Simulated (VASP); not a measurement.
# Gap, carriers and strain in CSO (Cm), part 7 of 11

Wanted: where the band edges of CSO lie, how heavy the carriers are and how strain moves the gap. The start is a computed cell from the Materials Project.

VASP 6.6.1, plane waves and PAW; the level of theory is named at each step.

So far, least gap on mesh and path (eV): step 3 (bands on a dense mesh, PBEsol) 4.90; step 5 (bands with spin-orbit coupling, PBEsol, spin-orbit coupling) 4.91; step 8 (bands on the mesh of the strain series, PBEsol) 4.90; step 10 (bands of the strained cell, strain hydrostatic -0.5 %, PBEsol) 4.88.

## 12. Bands of the strained cell, strain hydrostatic 0.5 %

Level of this step: PBEsol; plane waves and PAW (C, S, O) (VASP).

INCAR reads:

```
SYSTEM = CSO
PREC = Accurate
ENCUT = 520
EDIFF = 1E-06
NELM = 100
ISMEAR = 0
SIGMA = 0.02
LREAL = .FALSE.
ALGO = Normal
GGA = PS
NBANDS = 21
LORBIT = 11
LWAVE = .FALSE.
LCHARG = .FALSE.
KPAR = 4
ISIF = 2
```

POSCAR reads:

```
CSO
1.0
    2.6137195800     -3.6460003050      0.0000000000
    2.6137195800      3.6460003050      0.0000000000
   -0.9356449500      0.0000000000      4.1623311150
C S O
1 1 1
Direct
    0.5802336460      0.5802336460      0.2483154188
    0.3147984527      0.3147984527      0.9973556436
    0.7807789014      0.7807789014      0.4376079375
```

KPOINTS reads:

```
Automatic mesh
0
Gamma
8 8 8
0 0 0
```

KPOINTS_OPT reads:

```
Line mode
16
Line-mode
Reciprocal
  0.00000000   0.00000000   0.00000000 GAMMA
  0.37847676   0.37847676  -0.54599140 Y

  0.37847676   0.37847676  -0.54599140 Y
  0.43642187   0.43642187  -0.47724065 F

  0.43642187   0.43642187  -0.47724065 F
  0.32053166   0.32053166   0.38525784 H

  0.32053166   0.32053166   0.38525784 H
  0.00000000   0.00000000   0.50000000 Z

  0.00000000   0.00000000   0.50000000 Z
  0.50000000  -0.50000000   0.50000000 I

  0.50000000  -0.50000000   0.50000000 I
  0.56357813  -0.43642187   0.47724065 F1

  0.67946834  -0.32053166  -0.38525784 H1
  0.62152324  -0.37847676  -0.45400860 Y1

  0.62152324  -0.37847676  -0.45400860 Y1
  0.50000000  -0.50000000   0.00000000 X

  0.50000000  -0.50000000   0.00000000 X
  0.00000000   0.00000000   0.00000000 GAMMA

  0.00000000   0.00000000   0.00000000 GAMMA
  0.50000000   0.00000000  -0.50000000 N

  0.50000000   0.00000000   0.00000000 M
  0.00000000   0.00000000   0.00000000 GAMMA
```

Potentials, in the order of the species: C, S and O (PBE family, release 64).

Started as:

```console
$ mpirun -np 4 vasp_std
```

The log of the run:

```text
[... set-up lines as in an earlier step ...]
 entering main loop
       N       E                     dE             d eps       ncg     rms          rms(c)
DAV:   1     0.728391800631E+02    0.72839E+02   -0.65710E+03  6300   0.630E+02
DAV:   2    -0.160644967558E+02   -0.88904E+02   -0.83631E+02  8314   0.153E+02
DAV:   3    -0.217333516606E+02   -0.56689E+01   -0.56123E+01  7828   0.388E+01
DAV:   4    -0.217852620535E+02   -0.51910E-01   -0.51891E-01  7924   0.441E+00
[...]
DAV:  12    -0.205711107980E+02   -0.63132E-04   -0.35516E-05  7283   0.344E-02    0.119E-02
DAV:  13    -0.205711197307E+02   -0.89327E-05   -0.74826E-06  8052   0.143E-02    0.706E-03
DAV:  14    -0.205711202800E+02   -0.54933E-06   -0.33338E-07  6315   0.397E-03
   1 F= -.20571120E+02 E0= -.20571120E+02  d E =-.369169E-49
 Start KPOINTS_OPT (optional k-point list driver)
k-point batch [1-150\176]
       N       E                     dE             ncg
DAV:   1    -0.996627522410E+04   -0.76365E+05     6300
DAV:   2    -0.223019570849E+05   -0.12336E+05     8326
DAV:   3    -0.230940102145E+05   -0.79205E+03     7802
DAV:   4    -0.231011775294E+05   -0.71673E+01     7781
DAV:   5    -0.231012734203E+05   -0.95891E-01     7919
DAV:   6    -0.231012753155E+05   -0.18952E-02     8098
DAV:   7    -0.231012753607E+05   -0.45162E-04     7865
DAV:   8    -0.231012753617E+05   -0.99171E-06     5053
k-point batch [151-176\176]
       N       E                     dE             ncg
DAV:   1     0.537955034015E+05   -0.82052E+04     1092
DAV:   2     0.515587224576E+05   -0.22368E+04     1414
DAV:   3     0.514072692400E+05   -0.15145E+03     1345
DAV:   4     0.514058359616E+05   -0.14333E+01     1312
DAV:   5     0.514058170635E+05   -0.18898E-01     1398
DAV:   6     0.514058166958E+05   -0.36768E-03     1410
DAV:   7     0.514058166872E+05   -0.86030E-05     1406
DAV:   8     0.514058166870E+05   -0.18546E-06      888
```

Run time: 39 s. Hardware: 4 MPI ranks of Intel Xeon 6975P-C (Granite Rapids), shared host; peak memory 1.8 GiB; 2.1 min of CPU time.

OUTCAR, selected parts (step 12):

```text
  Total        0.0092256     -0.1112473     -0.0716178      0.0000000      0.0000000     -0.0263918
  in kB        0.1863222     -2.2467660     -1.4464026      0.0000000      0.0000000     -0.5330117
  external PRESSURE =      -1.1689488 kB  Pullay stress =       0.0000000 kB

 POSITION                                       TOTAL-FORCE (eV/Angst)
 -----------------------------------------------------------------------------------
      2.80080      0.00000      1.03357        -0.000710      0.000000     -0.000505
      0.71242      0.00000      4.15132        -0.000034      0.000000     -0.001299
      3.67203      0.00000      1.82147         0.000744      0.000000      0.001803
 -----------------------------------------------------------------------------------
    total drift:                               -0.000659     -0.000000     -0.000418

  FREE ENERGIE OF THE ION-ELECTRON SYSTEM (eV)
  ---------------------------------------------------
  free  energy   TOTEN  =       -20.5711202800 eV

  energy  without entropy=      -20.5711202800  energy(sigma->0) =      -20.57112028

[... 2 parts as in an earlier step ...]

[... 1 further part left out ...]
[key lines of the parts left out:]
E-fermi :  -2.6791
```

Electronic bands along the path, in eV, zero at the valence-band top; v1 is the highest filled band, c1 the lowest empty one:

```
          point     v4     v3     v2     v1    c1    c2    c3    c4
              Γ  -4.12  -3.94  -0.16  -0.05  4.99  5.03  5.61  8.52
0.47 of the way  -4.23  -4.02  -0.16  -0.10  5.04  5.16  6.95  8.39
              Y  -4.39  -4.18  -0.31  -0.27  5.34  5.48  7.41  9.16
0.47 of the way  -4.40  -4.28  -0.36  -0.35  5.46  5.61  7.59  9.15
              F  -4.40  -4.35  -0.42  -0.41  5.57  5.72  7.77  9.15
0.47 of the way  -4.39  -4.15  -0.30  -0.15  5.17  5.49  7.71  9.09
              H  -4.37  -4.04  -0.19  -0.11  5.15  5.26  7.21  9.20
0.47 of the way  -4.24  -4.23  -0.15  -0.06  5.14  5.38  7.58  8.67
              Z  -4.23  -4.16  -0.46   0.00  5.24  5.66  7.92  8.51
0.53 of the way  -4.31  -4.29  -0.46  -0.24  5.45  5.75  8.06  8.69
              I  -4.41  -4.34  -0.48  -0.43  5.62  5.78  7.83  9.11
0.53 of the way  -4.41  -4.34  -0.46  -0.42  5.61  5.76  7.81  9.12
             F1  -4.40  -4.35  -0.42  -0.41  5.57  5.72  7.77  9.15
     jump to H1  -4.37  -4.04  -0.19  -0.11  5.15  5.26  7.21  9.20
0.47 of the way  -4.38  -4.08  -0.24  -0.18  5.22  5.35  7.26  9.18
             Y1  -4.39  -4.18  -0.31  -0.27  5.34  5.48  7.41  9.16
0.47 of the way  -4.31  -4.03  -0.25  -0.24  5.20  5.26  7.30  9.44
              X  -4.16  -3.98  -0.20  -0.17  4.96  5.24  7.10  9.14
0.47 of the way  -4.14  -3.96  -0.18  -0.15  4.99  5.07  6.73  8.47
              Γ  -4.12  -3.94  -0.16  -0.05  4.99  5.03  5.61  8.52
0.53 of the way  -4.22  -3.98  -0.17  -0.09  5.03  5.10  6.91  8.38
              N  -4.26  -4.05  -0.15  -0.05  5.04  5.30  7.18  8.63
      jump to M  -4.27  -4.15  -0.37   0.00  5.15  5.48  7.94  8.62
0.47 of the way  -4.20  -4.11  -0.25  -0.06  5.06  5.25  6.61  8.57
              Γ  -4.12  -3.94  -0.16  -0.05  4.99  5.03  5.61  8.52
```

Of the projections kept (C, S, O), the largest for each band there; the rest of the weight can lie on other orbitals:

```csv
point,v4,v3,v2,v1,c1,c2,c3,c4
Γ,O 0.64,S 0.47,S 0.72,S 0.70,C 0.42,C 0.46,S 0.66,C 0.47
Y,O 0.61,S 0.49,S 0.66,S 0.64,C 0.52,C 0.54,S 0.48,S 0.40
F,O 0.61,O 0.39,S 0.66,S 0.66,C 0.49,C 0.49,S 0.48,C 0.58
H,O 0.61,S 0.47,S 0.66,S 0.63,C 0.55,C 0.58,S 0.49,S 0.55
Z,O 0.45,O 0.63,S 0.67,S 0.70,C 0.47,C 0.47,S 0.61,C 0.46
I,O 0.61,O 0.45,S 0.66,S 0.66,C 0.48,C 0.47,S 0.48,C 0.65
```

On this path the gap is indirect, 4.92 eV, with the valence top at M and the conduction bottom between Γ and Y. The least direct gap is 5.00 eV.

## 13. Strained cell, atoms relaxed, strain along x -0.5 %

Edit INCAR of step 12 so:

```diff
@@ -10,3 +10,3 @@
 GGA = PS
-NBANDS = 21
+NBANDS = 14
 LORBIT = 11
@@ -15,2 +15,5 @@
 KPAR = 4
+IBRION = 2
+NSW = 30
 ISIF = 2
+EDIFFG = -0.003
```

POSCAR reads:

```
CSO
1.0
    2.5877124200     -3.6278610000      0.0000000000
    2.5877124200      3.6278610000      0.0000000000
   -0.9263350500      0.0000000000      4.1416230000
C S O
1 1 1
Direct
    0.5803402995      0.5803402995      0.2484106748
    0.3135718326      0.3135718326      0.9962053842
    0.7818988679      0.7818988679      0.4386629410
```

KPOINTS is that of step 12.

Started as:

```console
$ mpirun -np 4 vasp_std
```

The log of the run:

```text
[... set-up lines as in an earlier step ...]
 entering main loop
       N       E                     dE             d eps       ncg     rms          rms(c)
DAV:   1     0.863813556655E+02    0.86381E+02   -0.70233E+03  4200   0.947E+02
DAV:   2    -0.143637177937E+02   -0.10075E+03   -0.94487E+02  5968   0.205E+02
DAV:   3    -0.217181029692E+02   -0.73544E+01   -0.73051E+01  5070   0.610E+01
DAV:   4    -0.218026573384E+02   -0.84554E-01   -0.84520E-01  5058   0.781E+00
[...]
DAV:  12    -0.205697995523E+02   -0.61581E-04   -0.41033E-05  4776   0.526E-02    0.991E-03
DAV:  13    -0.205698099491E+02   -0.10397E-04   -0.91129E-06  5268   0.213E-02    0.399E-03
DAV:  14    -0.205698102855E+02   -0.33635E-06   -0.23607E-07  3900   0.504E-03
   1 F= -.20569810E+02 E0= -.20569810E+02  d E =-.205698E+02
[...]
2 F= -.20555524E+02 E0= -.20555524E+02  d E =0.142866E-01
[...]
3 F= -.20570532E+02 E0= -.20570532E+02  d E =-.722176E-03
[...]
4 F= -.20567496E+02 E0= -.20567496E+02  d E =0.303643E-02
[...]
5 F= -.20570788E+02 E0= -.20570788E+02  d E =-.255727E-03
[...]
reached required accuracy - stopping structural energy minimisation
```

Run time: 49 s. Hardware: 4 MPI ranks; peak memory 1.2 GiB.

Parts of OUTCAR (step 13):

```text
  Total        0.0428148     -0.1113302     -0.0473745      0.0000000      0.0000000     -0.0156880
  in kB        0.8821391     -2.2938044     -0.9760869      0.0000000      0.0000000     -0.3232293
  external PRESSURE =      -0.7959174 kB  Pullay stress =       0.0000000 kB

 POSITION                                       TOTAL-FORCE (eV/Angst)
 -----------------------------------------------------------------------------------
      2.77361      0.00000      1.02905        -0.000559      0.000000      0.001098
      0.69723      0.00000      4.12331         0.000245      0.000000     -0.001787
      3.64291      0.00000      1.81915         0.000314      0.000000      0.000689
 -----------------------------------------------------------------------------------
    total drift:                                0.000360     -0.000000      0.000158

  FREE ENERGIE OF THE ION-ELECTRON SYSTEM (eV)
  ---------------------------------------------------
  free  energy   TOTEN  =       -20.5707881884 eV

  energy  without entropy=      -20.5707881884  energy(sigma->0) =      -20.57078819

[... 2 parts as in an earlier step ...]

[... 2 further parts left out ...]
[key lines of the parts left out:]
E-fermi :  -2.6532
```

The steps of the relaxation:

```csv
step,energy less that of the first step (eV),largest force (eV/Å)
1,0.0000,0.3319
2,0.0143,1.6261
3,-0.0007,0.1858
4,0.0023,0.6613
5,-0.0010,0.0018
```

The relaxation ends 0.3 meV an atom lower, with a largest force of 0.0018 eV/Å.

## 14. Bands of the strained cell, strain along x -0.5 %

Edit INCAR of step 13 so:

```diff
@@ -10,3 +10,3 @@
 GGA = PS
-NBANDS = 14
+NBANDS = 21
 LORBIT = 11
@@ -15,5 +15,2 @@
 KPAR = 4
-IBRION = 2
-NSW = 30
 ISIF = 2
-EDIFFG = -0.003
```

POSCAR reads:

```
CSO
1.0
    2.5877124200     -3.6278610000      0.0000000000
    2.5877124200      3.6278610000      0.0000000000
   -0.9263350500      0.0000000000      4.1416230000
C S O
1 1 1
Direct
    0.5803920571      0.5803920571      0.2484648936
    0.3129161712      0.3129161712      0.9955790375
    0.7825027717      0.7825027717      0.4392350689
```

KPOINTS is that of step 13.

KPOINTS_OPT reads:

```
Line mode
16
Line-mode
Reciprocal
  0.00000000   0.00000000   0.00000000 GAMMA
  0.37719521   0.37719521  -0.54553264 Y

  0.37719521   0.37719521  -0.54553264 Y
  0.43456231   0.43456231  -0.47657497 F

  0.43456231   0.43456231  -0.47657497 F
  0.31982811   0.31982811   0.38550969 H

  0.31982811   0.31982811   0.38550969 H
  0.00000000   0.00000000   0.50000000 Z

  0.00000000   0.00000000   0.50000000 Z
  0.50000000  -0.50000000   0.50000000 I

  0.50000000  -0.50000000   0.50000000 I
  0.56543769  -0.43456231   0.47657497 F1

  0.68017189  -0.31982811  -0.38550969 H1
  0.62280479  -0.37719521  -0.45446736 Y1

  0.62280479  -0.37719521  -0.45446736 Y1
  0.50000000  -0.50000000   0.00000000 X

  0.50000000  -0.50000000   0.00000000 X
  0.00000000   0.00000000   0.00000000 GAMMA

  0.00000000   0.00000000   0.00000000 GAMMA
  0.50000000   0.00000000  -0.50000000 N

  0.50000000   0.00000000   0.00000000 M
  0.00000000   0.00000000   0.00000000 GAMMA
```

Started as:

```console
$ mpirun -np 4 vasp_std
```

The log of the run:

```text
[... set-up lines as in an earlier step ...]
 entering main loop
       N       E                     dE             d eps       ncg     rms          rms(c)
DAV:   1     0.725318421191E+02    0.72532E+02   -0.65891E+03  6300   0.630E+02
DAV:   2    -0.161698284327E+02   -0.88702E+02   -0.83524E+02  8330   0.155E+02
DAV:   3    -0.217310197047E+02   -0.55612E+01   -0.55042E+01  7775   0.386E+01
DAV:   4    -0.217817138488E+02   -0.50694E-01   -0.50676E-01  7948   0.436E+00
[...]
DAV:  12    -0.205707789580E+02   -0.61284E-04   -0.34850E-05  7258   0.339E-02    0.116E-02
DAV:  13    -0.205707875695E+02   -0.86114E-05   -0.71800E-06  8033   0.140E-02    0.726E-03
DAV:  14    -0.205707881140E+02   -0.54451E-06   -0.33549E-07  6289   0.396E-03
   1 F= -.20570788E+02 E0= -.20570788E+02  d E =-.931836E-23
 Start KPOINTS_OPT (optional k-point list driver)
k-point batch [1-150\176]
       N       E                     dE             ncg
DAV:   1    -0.976377873660E+04   -0.75283E+05     6300
DAV:   2    -0.221000389779E+05   -0.12336E+05     8355
DAV:   3    -0.228849776302E+05   -0.78494E+03     7764
DAV:   4    -0.228920282754E+05   -0.70506E+01     7971
DAV:   5    -0.228921204787E+05   -0.92203E-01     7861
DAV:   6    -0.228921222674E+05   -0.17887E-02     8231
DAV:   7    -0.228921223094E+05   -0.42020E-04     7713
DAV:   8    -0.228921223103E+05   -0.91358E-06     5166
k-point batch [151-176\176]
       N       E                     dE             ncg
DAV:   1     0.537437410709E+05   -0.77756E+04     1100
DAV:   2     0.515061644934E+05   -0.22376E+04     1415
DAV:   3     0.513605717282E+05   -0.14559E+03     1340
DAV:   4     0.513592068257E+05   -0.13649E+01     1301
DAV:   5     0.513591887393E+05   -0.18086E-01     1380
DAV:   6     0.513591883938E+05   -0.34557E-03     1377
DAV:   7     0.513591883858E+05   -0.79559E-05     1396
DAV:   8     0.513591883856E+05   -0.17035E-06      899
```

It took 39 s on 4 MPI ranks; peak memory 1.8 GiB; 2 min of CPU time.

From OUTCAR (step 14):

```text
  Total        0.0410687     -0.1110074     -0.0487474      0.0000000      0.0000000     -0.0176741
  in kB        0.8461627     -2.2871532     -1.0043717      0.0000000      0.0000000     -0.3641497
  external PRESSURE =      -0.8151207 kB  Pullay stress =       0.0000000 kB

 POSITION                                       TOTAL-FORCE (eV/Angst)
 -----------------------------------------------------------------------------------
      2.77361      0.00000      1.02905        -0.001172      0.000000      0.000526
      0.69723      0.00000      4.12331         0.001304      0.000000     -0.000791
      3.64291      0.00000      1.81915        -0.000132      0.000000      0.000265
 -----------------------------------------------------------------------------------
    total drift:                               -0.000373      0.000000     -0.000590

  FREE ENERGIE OF THE ION-ELECTRON SYSTEM (eV)
  ---------------------------------------------------
  free  energy   TOTEN  =       -20.5707881140 eV

  energy  without entropy=      -20.5707881140  energy(sigma->0) =      -20.57078811

[... 2 parts as in an earlier step ...]

[... 1 further part left out ...]
[key lines of the parts left out:]
E-fermi :  -2.6554
```

The run ends at a pressure of -0.08 GPa, with forces up to 0.0015 eV/Å.

## 15. Strained cell, atoms relaxed, strain along x 0.5 %

Edit INCAR of step 14 so:

```diff
@@ -10,3 +10,3 @@
 GGA = PS
-NBANDS = 21
+NBANDS = 14
 LORBIT = 11
@@ -15,2 +15,5 @@
 KPAR = 4
+IBRION = 2
+NSW = 30
 ISIF = 2
+EDIFFG = -0.003
```

POSCAR reads:

```
CSO
1.0
    2.6137195800     -3.6278610000      0.0000000000
    2.6137195800      3.6278610000      0.0000000000
   -0.9356449500      0.0000000000      4.1416230000
C S O
1 1 1
Direct
    0.5803402995      0.5803402995      0.2484106748
    0.3135718326      0.3135718326      0.9962053842
    0.7818988679      0.7818988679      0.4386629410
```

KPOINTS is that of step 14.

Started as:

```console
$ mpirun -np 4 vasp_std
```

The log of the run:

```text
[... set-up lines as in an earlier step ...]
 entering main loop
       N       E                     dE             d eps       ncg     rms          rms(c)
DAV:   1     0.860526155014E+02    0.86053E+02   -0.70405E+03  4200   0.948E+02
DAV:   2    -0.141956074843E+02   -0.10025E+03   -0.94314E+02  6022   0.203E+02
DAV:   3    -0.216737786117E+02   -0.74782E+01   -0.74322E+01  4962   0.614E+01
DAV:   4    -0.217591001275E+02   -0.85322E-01   -0.85286E-01  5202   0.785E+00
[...]
DAV:  12    -0.205705277165E+02   -0.59573E-04   -0.39727E-05  4842   0.520E-02    0.106E-02
DAV:  13    -0.205705392363E+02   -0.11520E-04   -0.10234E-05  5106   0.225E-02    0.415E-03
DAV:  14    -0.205705395412E+02   -0.30491E-06   -0.22904E-07  4062   0.490E-03
   1 F= -.20570540E+02 E0= -.20570540E+02  d E =-.205705E+02
[...]
2 F= -.20555188E+02 E0= -.20555188E+02  d E =0.153518E-01
[...]
3 F= -.20571292E+02 E0= -.20571292E+02  d E =-.752563E-03
[...]
4 F= -.20567999E+02 E0= -.20567999E+02  d E =0.329293E-02
[...]
5 F= -.20571562E+02 E0= -.20571562E+02  d E =-.269581E-03
[...]
reached required accuracy - stopping structural energy minimisation
```

Run time: 48 s. Hardware: 4 MPI ranks; peak memory 1.2 GiB.

From OUTCAR (step 15):

```text
  Total        0.0113657     -0.1142271     -0.0683123      0.0000000      0.0000000     -0.0229890
  in kB        0.2318435     -2.3300727     -1.3934753      0.0000000      0.0000000     -0.4689429
  external PRESSURE =      -1.1639015 kB  Pullay stress =       0.0000000 kB

 POSITION                                       TOTAL-FORCE (eV/Angst)
 -----------------------------------------------------------------------------------
      2.80100      0.00000      1.02861        -0.000421      0.000000      0.000069
      0.71005      0.00000      4.12853         0.000708      0.000000     -0.001091
      3.67420      0.00000      1.81436        -0.000287      0.000000      0.001022
 -----------------------------------------------------------------------------------
    total drift:                               -0.000943      0.000000     -0.000769

  FREE ENERGIE OF THE ION-ELECTRON SYSTEM (eV)
  ---------------------------------------------------
  free  energy   TOTEN  =       -20.5715616853 eV

  energy  without entropy=      -20.5715616853  energy(sigma->0) =      -20.57156169

[... 2 parts as in an earlier step ...]

[... 2 further parts left out ...]
[key lines of the parts left out:]
E-fermi :  -2.7162
```

The steps of the relaxation:

| step | energy less that of the first step (eV) | largest force (eV/Å) |
| --- | --- | --- |
| 1 | 0.0000 | 0.3322 |
| 2 | 0.0154 | 1.8358 |
| 3 | -0.0008 | 0.1896 |
| 4 | 0.0025 | 0.7089 |
| 5 | -0.0010 | 0.0013 |

The relaxation ends 0.3 meV an atom lower, with a largest force of 0.0013 eV/Å.

(Continued in part 8 of 11.)

[Lines on the potential files, build, host, timing and source positions are cut from VASP's logs without a mark.]

[Logs are printed without paths, hosts, clocks, repeated set-up lines and the standing remarks that a program may print on its own settings, such as how far it seeks lower states.]

[Hosts, paths, dates, database ids (printed as entryN), source tags and the programs' standing remarks are cut or masked in the printed files.]

[In band tables of VASP the shares of atoms and orbitals are scaled to a sum of 1 inside the atoms' spheres.]

[Gaps and slopes under strain along one axis are those of the sampled path and mesh points; where strain splits equal valleys, another of them can be the edge.]
